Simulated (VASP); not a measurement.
# Gap of NiS2 (Vaesite), level by level, part 2 of 5

How does the gap of NiS2 (Vaesite) depend on the functional? The start is a cell from a database of measured crystal structures.

VASP 6.6.1, plane waves and PAW; the level of theory is named at each step.

Still holding for the runs below: The magnetic state follows from one typed start and may not be the lowest. Experiment finds antiferromagnetic order in this phase (below 38 K, arxiv:1508.05020), so this ferromagnetic run describes another state. The k-mesh is coarse for a metal.

So far. Step 2 (Bands with LDA): There is no gap at this level.

## (3) Bands with PBEsol

This step: PBEsol, spin-polarised from a ferromagnetic start; plane waves and PAW (Ni, S) (VASP 6.6.1).

PBEsol restores the gradient expansion of exchange and is tuned for the cells of solids.

INCAR reads:

```
SYSTEM = NiS2
PREC = Accurate
ENCUT = 400
EDIFF = 1E-06
NELM = 100
ISMEAR = 0
SIGMA = 0.02
LREAL = .FALSE.
ALGO = Normal
GGA = PS
NBANDS = 81
ISPIN = 2
MAGMOM = 1 1 1 1 0 0 0 0 0 0 0 0
LASPH = .TRUE.
LMAXMIX = 4
LORBIT = 11
LWAVE = .FALSE.
LCHARG = .FALSE.
KPAR = 2
NCORE = 4
```

POSCAR reads:

```
NiS2
1.0
    5.6873000000      0.0000000000      0.0000000000
    0.0000000000      5.6873000000      0.0000000000
    0.0000000000      0.0000000000      5.6873000000
Ni S
4 8
Direct
    0.0000000000      0.0000000000      0.0000000000
    0.5000000000      0.0000000000      0.5000000000
    0.5000000000      0.5000000000      0.0000000000
    0.0000000000      0.5000000000      0.5000000000
    0.3955000000      0.3955000000      0.3955000000
    0.1045000000      0.6045000000      0.8955000000
    0.8955000000      0.1045000000      0.6045000000
    0.6045000000      0.8955000000      0.1045000000
    0.6045000000      0.6045000000      0.6045000000
    0.8955000000      0.3955000000      0.1045000000
    0.1045000000      0.8955000000      0.3955000000
    0.3955000000      0.1045000000      0.8955000000
```

KPOINTS reads:

```
Automatic mesh
0
Gamma
3 3 3
0 0 0
```

KPOINTS_OPT reads:

```
Line mode
12
Line-mode
Reciprocal
  0.00000000   0.00000000   0.00000000 GAMMA
  0.00000000   0.50000000   0.00000000 X

  0.00000000   0.50000000   0.00000000 X
  0.50000000   0.50000000   0.00000000 M

  0.50000000   0.50000000   0.00000000 M
  0.00000000   0.00000000   0.00000000 GAMMA

  0.00000000   0.00000000   0.00000000 GAMMA
  0.50000000   0.50000000   0.50000000 R

  0.50000000   0.50000000   0.50000000 R
  0.00000000   0.50000000   0.00000000 X

  0.50000000   0.50000000   0.00000000 M
  0.50000000   0.50000000   0.50000000 R
```

PAW data sets: Ni and S (PBE family, release 64).

The run is started by

```console
$ mpirun -np 8 vasp_std
```

Output:

```text
[banner, memory and clock lines left out]
running    8 mpi-ranks, on    1 nodes
 distrk:  each k-point on    4 cores,    2 groups
 distr:  one band on    4 cores,    1 groups

 POSCAR found type information on POSCAR NiS
 POSCAR found :  2 types and      12 ions
 [... a notice as in an earlier step ...]

 LDA part: xc-table for (Slater+PW92), standard interpolation
 POSCAR, INCAR and KPOINTS ok, starting setup
 FFT: planning ... GRIDC
 FFT: planning ... GRID_SOFT
 FFT: planning ... GRID
 WAVECAR not read
 entering main loop
       N       E                     dE             d eps       ncg     rms          rms(c)
DAV:   1     0.660501399280E+03    0.66050E+03   -0.28976E+04  1296   0.934E+02
DAV:   2     0.220513603534E+02   -0.63845E+03   -0.58128E+03  1312   0.262E+02
DAV:   3    -0.642368290836E+02   -0.86288E+02   -0.80341E+02  1503   0.101E+02
DAV:   4    -0.684443130929E+02   -0.42075E+01   -0.41262E+01  1568   0.234E+01
DAV:   5    -0.685658802869E+02   -0.12157E+00   -0.12137E+00  1616   0.406E+00    0.388E+01
DAV:   6    -0.827317486172E+02   -0.14166E+02   -0.65361E+01  1776   0.906E+01    0.513E+01
DAV:   7    -0.634825681102E+02    0.19249E+02   -0.28735E+01  1656   0.757E+01    0.163E+01
DAV:   8    -0.637272489278E+02   -0.24468E+00   -0.46577E+00  1832   0.203E+01    0.892E+00
DAV:   9    -0.634276420942E+02    0.29961E+00   -0.11337E+00  1837   0.893E+00    0.258E+00
DAV:  10    -0.634465004199E+02   -0.18858E-01   -0.85297E-02  1968   0.133E+00    0.883E-01
DAV:  11    -0.634459299407E+02    0.57048E-03   -0.14925E-02  1599   0.948E-01    0.456E-01
DAV:  12    -0.634457751172E+02    0.15482E-03   -0.20400E-03  1848   0.302E-01    0.183E-01
DAV:  13    -0.634458549528E+02   -0.79836E-04   -0.52392E-04  1750   0.166E-01    0.811E-02
DAV:  14    -0.634458612976E+02   -0.63448E-05   -0.45038E-05  1744   0.361E-02    0.488E-02
DAV:  15    -0.634458573754E+02    0.39223E-05   -0.11173E-05  1862   0.265E-02    0.181E-02
DAV:  16    -0.634458572843E+02    0.91051E-07   -0.65412E-06  1256   0.117E-02
   1 F= -.63445857E+02 E0= -.63443545E+02  d E =-.462366E-02  mag=    -0.6675
 Start KPOINTS_OPT (optional k-point list driver)
k-point batch [1-4\72]
       N       E                     dE             ncg
DAV:   1     0.368984481166E+04    0.29988E+04     1296
DAV:   2     0.113487580049E+04   -0.25550E+04     1320
DAV:   3     0.779246586630E+03   -0.35563E+03     1496
DAV:   4     0.762848814295E+03   -0.16398E+02     1552
DAV:   5     0.762445379150E+03   -0.40344E+00     1688
DAV:   6     0.762432164401E+03   -0.13215E-01     1624
DAV:   7     0.762431245792E+03   -0.91861E-03     1864
DAV:   8     0.762431233980E+03   -0.11812E-04     1568
DAV:   9     0.762431233485E+03   -0.49527E-06     1112
[...]
k-point batch [69-72\72]
       N       E                     dE             ncg
DAV:   1     0.369250174726E+04   -0.47382E+04     1296
DAV:   2     0.118449854861E+04   -0.25080E+04     1328
DAV:   3     0.821596108682E+03   -0.36290E+03     1456
DAV:   4     0.803701046131E+03   -0.17895E+02     1504
DAV:   5     0.803264386011E+03   -0.43666E+00     1728
DAV:   6     0.803252549781E+03   -0.11836E-01     1572
DAV:   7     0.803251752154E+03   -0.79763E-03     1920
DAV:   8     0.803251749615E+03   -0.25390E-05     1492
DAV:   9     0.803251749555E+03   -0.59716E-07     1088
```

Wall time 65 s (8 MPI ranks of Intel Xeon 6975P-C (Granite Rapids), shared host); peak memory 1.7 GiB; 7.6 min of CPU time.

OUTCAR, selected parts (step 3):

```text
 Found      4 irreducible k-points:

   NELECT =      88.0000    total number of electrons

 E-fermi :   7.3967

 spin component 1
 k-point     1 :       0.0000    0.0000    0.0000
  band No.  band energies     occupation
    ...
     39       5.8063      1.00000
     40       5.8826      1.00000
     41       6.9900      1.00000
     42       6.9900      1.00000
     43       6.9900      1.00000
     44       8.6570      0.00000
     45       8.6570      0.00000
     46       8.6570      0.00000
     47       8.6692      0.00000
     48       9.2234      0.00000
    ...

 k-point     2 :       0.3333    0.0000    0.0000
  band No.  band energies     occupation
    ...
     39       5.9127      1.00000
     40       5.9231      1.00000
     41       6.9112      1.00000
     42       7.1465      1.00000
     43       7.1532      1.00000
     44       7.7370      0.00000
     45       8.0846      0.00000
     46       8.1564      0.00000
     47       8.6574      0.00000
     48       8.9547      0.00000
    ...

 k-point     3 :       0.3333    0.3333    0.0000
  band No.  band energies     occupation
    ...
     40       5.9562      1.00000
     41       6.9901      1.00000
     42       7.0028      1.00000
     43       7.3708      0.96656
     44       7.3902      0.67767
     45       7.8319      0.00000
     46       7.8644      0.00000
     47       8.1003      0.00000
     48       8.2039      0.00000
     49       9.5766      0.00000
    ...

 k-point     4 :       0.3333    0.3333    0.3333
  band No.  band energies     occupation
    ...
     41       6.8023      1.00000
     42       7.3027      1.00000
     43       7.3027      1.00000
     44       7.3532      0.99895
     45       7.4118      0.14236
     46       7.4118      0.14235
     47       7.8946      0.00000
     48       7.8946      0.00000
     49       9.5980      0.00000
     50       9.8094      0.00000
    ...

  Total       -9.0151295     -9.0151295     -9.0151295      0.0000000      0.0000000      0.0000000
  in kB      -78.5170798    -78.5170798    -78.5170798      0.0000000      0.0000000      0.0000000
  external PRESSURE =     -78.5170798 kB  Pullay stress =       0.0000000 kB

 POSITION                                       TOTAL-FORCE (eV/Angst)
 -----------------------------------------------------------------------------------
      0.00000      0.00000      0.00000         0.000000     -0.000000      0.000000
      2.84365      0.00000      2.84365         0.000000     -0.000000      0.000000
      2.84365      2.84365      0.00000         0.000000     -0.000000      0.000000
      0.00000      2.84365      2.84365         0.000000     -0.000000      0.000000
      2.24933      2.24933      2.24933        -0.281987     -0.281987     -0.281987
      0.59432      3.43797      5.09298         0.281987      0.281987     -0.281987
      5.09298      0.59432      3.43797        -0.281987      0.281987      0.281987
      3.43797      5.09298      0.59432         0.281987     -0.281987      0.281987
      3.43797      3.43797      3.43797         0.281987      0.281987      0.281987
      5.09298      2.24933      0.59432        -0.281987     -0.281987      0.281987
      0.59432      5.09298      2.24933         0.281987     -0.281987     -0.281987
      2.24933      0.59432      5.09298        -0.281987      0.281987     -0.281987
 -----------------------------------------------------------------------------------
    total drift:                                0.000000      0.000000     -0.000000

  FREE ENERGIE OF THE ION-ELECTRON SYSTEM (eV)
  ---------------------------------------------------
  free  energy   TOTEN  =       -63.4458572843 eV

  energy  without entropy=      -63.4412336258  energy(sigma->0) =      -63.44354546

 total charge
# of ion       s       p       d       tot
------------------------------------------
    1        0.382   0.442   8.362   9.186
    2        0.382   0.442   8.362   9.186
    3        0.382   0.442   8.362   9.186
    4        0.382   0.442   8.362   9.186
    5        1.360   2.240   0.000   3.600
    6        1.360   2.240   0.000   3.600
    7        1.360   2.240   0.000   3.600
    8        1.360   2.240   0.000   3.600
    9        1.360   2.240   0.000   3.600
   10        1.360   2.240   0.000   3.600
   11        1.360   2.240   0.000   3.600
   12        1.360   2.240   0.000   3.600
--------------------------------------------------
tot         12.409  19.687  33.448  65.545

 magnetization (x)
# of ion       s       p       d       tot
------------------------------------------
    1        0.000  -0.001  -0.125  -0.126
    2        0.000  -0.001  -0.125  -0.126
    3        0.000  -0.001  -0.125  -0.126
    4        0.000  -0.001  -0.125  -0.126
    5       -0.002  -0.011   0.000  -0.013
    6       -0.002  -0.011   0.000  -0.013
    7       -0.002  -0.011   0.000  -0.013
    8       -0.002  -0.011   0.000  -0.013
    9       -0.002  -0.011   0.000  -0.013
   10       -0.002  -0.011   0.000  -0.013
   11       -0.002  -0.011   0.000  -0.013
   12       -0.002  -0.011   0.000  -0.013
--------------------------------------------------
tot         -0.014  -0.093  -0.501  -0.607

[... 9 parts as in an earlier step ...]

[... 5 further parts left out ...]
```

The PAW data sets were made with PBE, which is usual practice but a small mismatch for other functionals. At this level the cell is under a tension of 7.9 GPa, so at these settings it is away from equilibrium.

This step gave:

| Item | Value |
| --- | --- |
| free energy (TOTEN) | -63.4459 eV |
| energy at zero smearing | -63.4435 eV |
| Fermi energy | 7.397 eV |
| pressure | -7.852 GPa |
| moment of the cell, from the last line of the log | -0.6675 μB |

Spin up. Electronic bands along the path, in eV, zero at the Fermi level; # counts the bands kept:

| point | #32 | #33 | #34 | #35 | #36 | #37 | #38 | #39 |
| --- | --- | --- | --- | --- | --- | --- | --- | --- |
| Γ | -1.51 | -0.41 | -0.41 | -0.41 | 1.26 | 1.26 | 1.26 | 1.27 |
| 0.45 of the way | -1.50 | -0.46 | -0.37 | -0.37 | 0.87 | 0.95 | 1.02 | 1.24 |
| X | -1.44 | -0.31 | -0.31 | 0.08 | 0.08 | 0.35 | 0.35 | 1.36 |
| 0.45 of the way | -1.45 | -0.37 | -0.37 | -0.01 | -0.01 | 0.32 | 0.32 | 0.84 |
| M | -1.33 | -0.25 | -0.25 | -0.25 | -0.25 | 0.28 | 0.28 | 0.28 |
| 0.45 of the way | -1.47 | -0.45 | -0.42 | -0.16 | 0.35 | 0.63 | 0.66 | 0.92 |
| Γ | -1.51 | -0.41 | -0.41 | -0.41 | 1.26 | 1.26 | 1.26 | 1.27 |
| 0.45 of the way | -1.46 | -0.51 | -0.27 | -0.27 | 0.47 | 0.62 | 0.62 | 0.92 |
| R | -1.64 | -0.65 | -0.65 | -0.65 | -0.65 | 0.11 | 0.11 | 0.11 |
| 0.45 of the way | -1.41 | -0.42 | -0.42 | -0.06 | -0.06 | 0.17 | 0.17 | 0.50 |
| X | -1.44 | -0.31 | -0.31 | 0.08 | 0.08 | 0.35 | 0.35 | 1.36 |
| jump to M | -1.33 | -0.25 | -0.25 | -0.25 | -0.25 | 0.28 | 0.28 | 0.28 |
| 0.55 of the way | -1.51 | -0.42 | -0.42 | -0.42 | -0.42 | 0.21 | 0.21 | 0.21 |
| R | -1.64 | -0.65 | -0.65 | -0.65 | -0.65 | 0.11 | 0.11 | 0.11 |

Of the projections kept (Ni, S), the largest for each band there; the rest of the weight can lie on other orbitals:

| point | #32 | #33 | #34 | #35 | #36 | #37 | #38 | #39 |
| --- | --- | --- | --- | --- | --- | --- | --- | --- |
| Γ | Ni 1.00 | Ni 0.89 | Ni 0.89 | Ni 0.89 | Ni 0.64 | Ni 0.64 | Ni 0.64 | S 0.99 |
| X | Ni 0.96 | Ni 0.81 | Ni 0.81 | Ni 0.79 | Ni 0.79 | Ni 0.69 | Ni 0.69 | Ni 0.50 |
| M | Ni 0.82 | Ni 0.78 | Ni 0.78 | Ni 0.78 | Ni 0.78 | Ni 0.69 | Ni 0.69 | Ni 0.69 |
| Γ | Ni 1.00 | Ni 0.89 | Ni 0.89 | Ni 0.89 | Ni 0.64 | Ni 0.64 | Ni 0.64 | S 0.99 |
| R | Ni 1.00 | Ni 0.91 | Ni 0.91 | Ni 0.91 | Ni 0.91 | Ni 0.78 | Ni 0.78 | Ni 0.78 |
| X | Ni 0.96 | Ni 0.81 | Ni 0.81 | Ni 0.79 | Ni 0.79 | Ni 0.69 | Ni 0.69 | Ni 0.50 |

Spin down. The electronic bands at the labelled points (eV, zero at the Fermi level; # counts the bands kept):

| point | #33 | #34 | #35 | #36 | #37 | #38 | #39 | #40 |
| --- | --- | --- | --- | --- | --- | --- | --- | --- |
| Γ | -0.53 | -0.53 | -0.53 | 1.16 | 1.16 | 1.16 | 1.26 | 1.72 |
| 0.45 of the way | -0.59 | -0.49 | -0.49 | 0.78 | 0.83 | 0.92 | 1.15 | 1.60 |
| X | -0.46 | -0.46 | -0.02 | -0.02 | 0.22 | 0.22 | 1.27 | 1.27 |
| 0.45 of the way | -0.52 | -0.52 | -0.12 | -0.12 | 0.20 | 0.20 | 0.74 | 0.74 |
| M | -0.40 | -0.40 | -0.40 | -0.40 | 0.16 | 0.16 | 0.16 | 0.16 |
| 0.45 of the way | -0.58 | -0.56 | -0.29 | 0.22 | 0.53 | 0.56 | 0.81 | 0.93 |
| Γ | -0.53 | -0.53 | -0.53 | 1.16 | 1.16 | 1.16 | 1.26 | 1.72 |
| 0.45 of the way | -0.66 | -0.40 | -0.40 | 0.37 | 0.50 | 0.50 | 0.81 | 0.81 |
| R | -0.83 | -0.83 | -0.83 | -0.83 | -0.04 | -0.04 | -0.04 | -0.04 |
| 0.45 of the way | -0.58 | -0.58 | -0.20 | -0.20 | 0.05 | 0.05 | 0.37 | 0.37 |
| X | -0.46 | -0.46 | -0.02 | -0.02 | 0.22 | 0.22 | 1.27 | 1.27 |
| jump to M | -0.40 | -0.40 | -0.40 | -0.40 | 0.16 | 0.16 | 0.16 | 0.16 |
| 0.55 of the way | -0.58 | -0.58 | -0.58 | -0.58 | 0.08 | 0.08 | 0.08 | 0.08 |
| R | -0.83 | -0.83 | -0.83 | -0.83 | -0.04 | -0.04 | -0.04 | -0.04 |

Of the projections kept (Ni, S), the largest for each band there; the rest of the weight can lie on other orbitals:

| point | #33 | #34 | #35 | #36 | #37 | #38 | #39 | #40 |
| --- | --- | --- | --- | --- | --- | --- | --- | --- |
| Γ | Ni 0.88 | Ni 0.88 | Ni 0.88 | Ni 0.63 | Ni 0.63 | Ni 0.63 | S 0.99 | S 0.51 |
| X | Ni 0.80 | Ni 0.80 | Ni 0.78 | Ni 0.78 | Ni 0.68 | Ni 0.68 | S 0.51 | S 0.51 |
| M | Ni 0.76 | Ni 0.76 | Ni 0.76 | Ni 0.76 | Ni 0.68 | Ni 0.68 | Ni 0.68 | Ni 0.68 |
| Γ | Ni 0.88 | Ni 0.88 | Ni 0.88 | Ni 0.63 | Ni 0.63 | Ni 0.63 | S 0.99 | S 0.51 |
| R | Ni 0.91 | Ni 0.91 | Ni 0.91 | Ni 0.91 | Ni 0.77 | Ni 0.77 | Ni 0.77 | Ni 0.77 |
| X | Ni 0.80 | Ni 0.80 | Ni 0.78 | Ni 0.78 | Ni 0.68 | Ni 0.68 | S 0.51 | S 0.51 |

Force by atom:

| atom | x (eV/Å) | y (eV/Å) | z (eV/Å) | size |
| --- | --- | --- | --- | --- |
| Ni1 | 0.000 | 0.000 | 0.000 | 0.000 |
| Ni2 | 0.000 | 0.000 | 0.000 | 0.000 |
| Ni3 | 0.000 | 0.000 | 0.000 | 0.000 |
| Ni4 | 0.000 | 0.000 | 0.000 | 0.000 |
| S5 | -0.282 | -0.282 | -0.282 | 0.488 |
| S6 | 0.282 | 0.282 | -0.282 | 0.488 |
| S7 | -0.282 | 0.282 | 0.282 | 0.488 |
| S8 | 0.282 | -0.282 | 0.282 | 0.488 |
| S9 | 0.282 | 0.282 | 0.282 | 0.488 |
| S10 | -0.282 | -0.282 | 0.282 | 0.488 |
| S11 | 0.282 | -0.282 | -0.282 | 0.488 |
| S12 | -0.282 | 0.282 | -0.282 | 0.488 |

There is no gap at this level.

[end of part 2 of 5]

[Lines on the potential files, build, host, timing and source positions are cut from VASP's logs without a mark.]

[Logs are printed without paths, hosts, clocks, repeated set-up lines and the standing remarks that a program may print on its own settings, such as how far it seeks lower states.]

[Hosts, paths, dates, database ids (printed as entryN), source tags and the programs' standing remarks are cut or masked in the printed files.]

[A measured line is paired with the nearest computed mode of its activity, which favours agreement.]

[In band tables of VASP the shares of atoms and orbitals are scaled to a sum of 1 inside the atoms' spheres.]
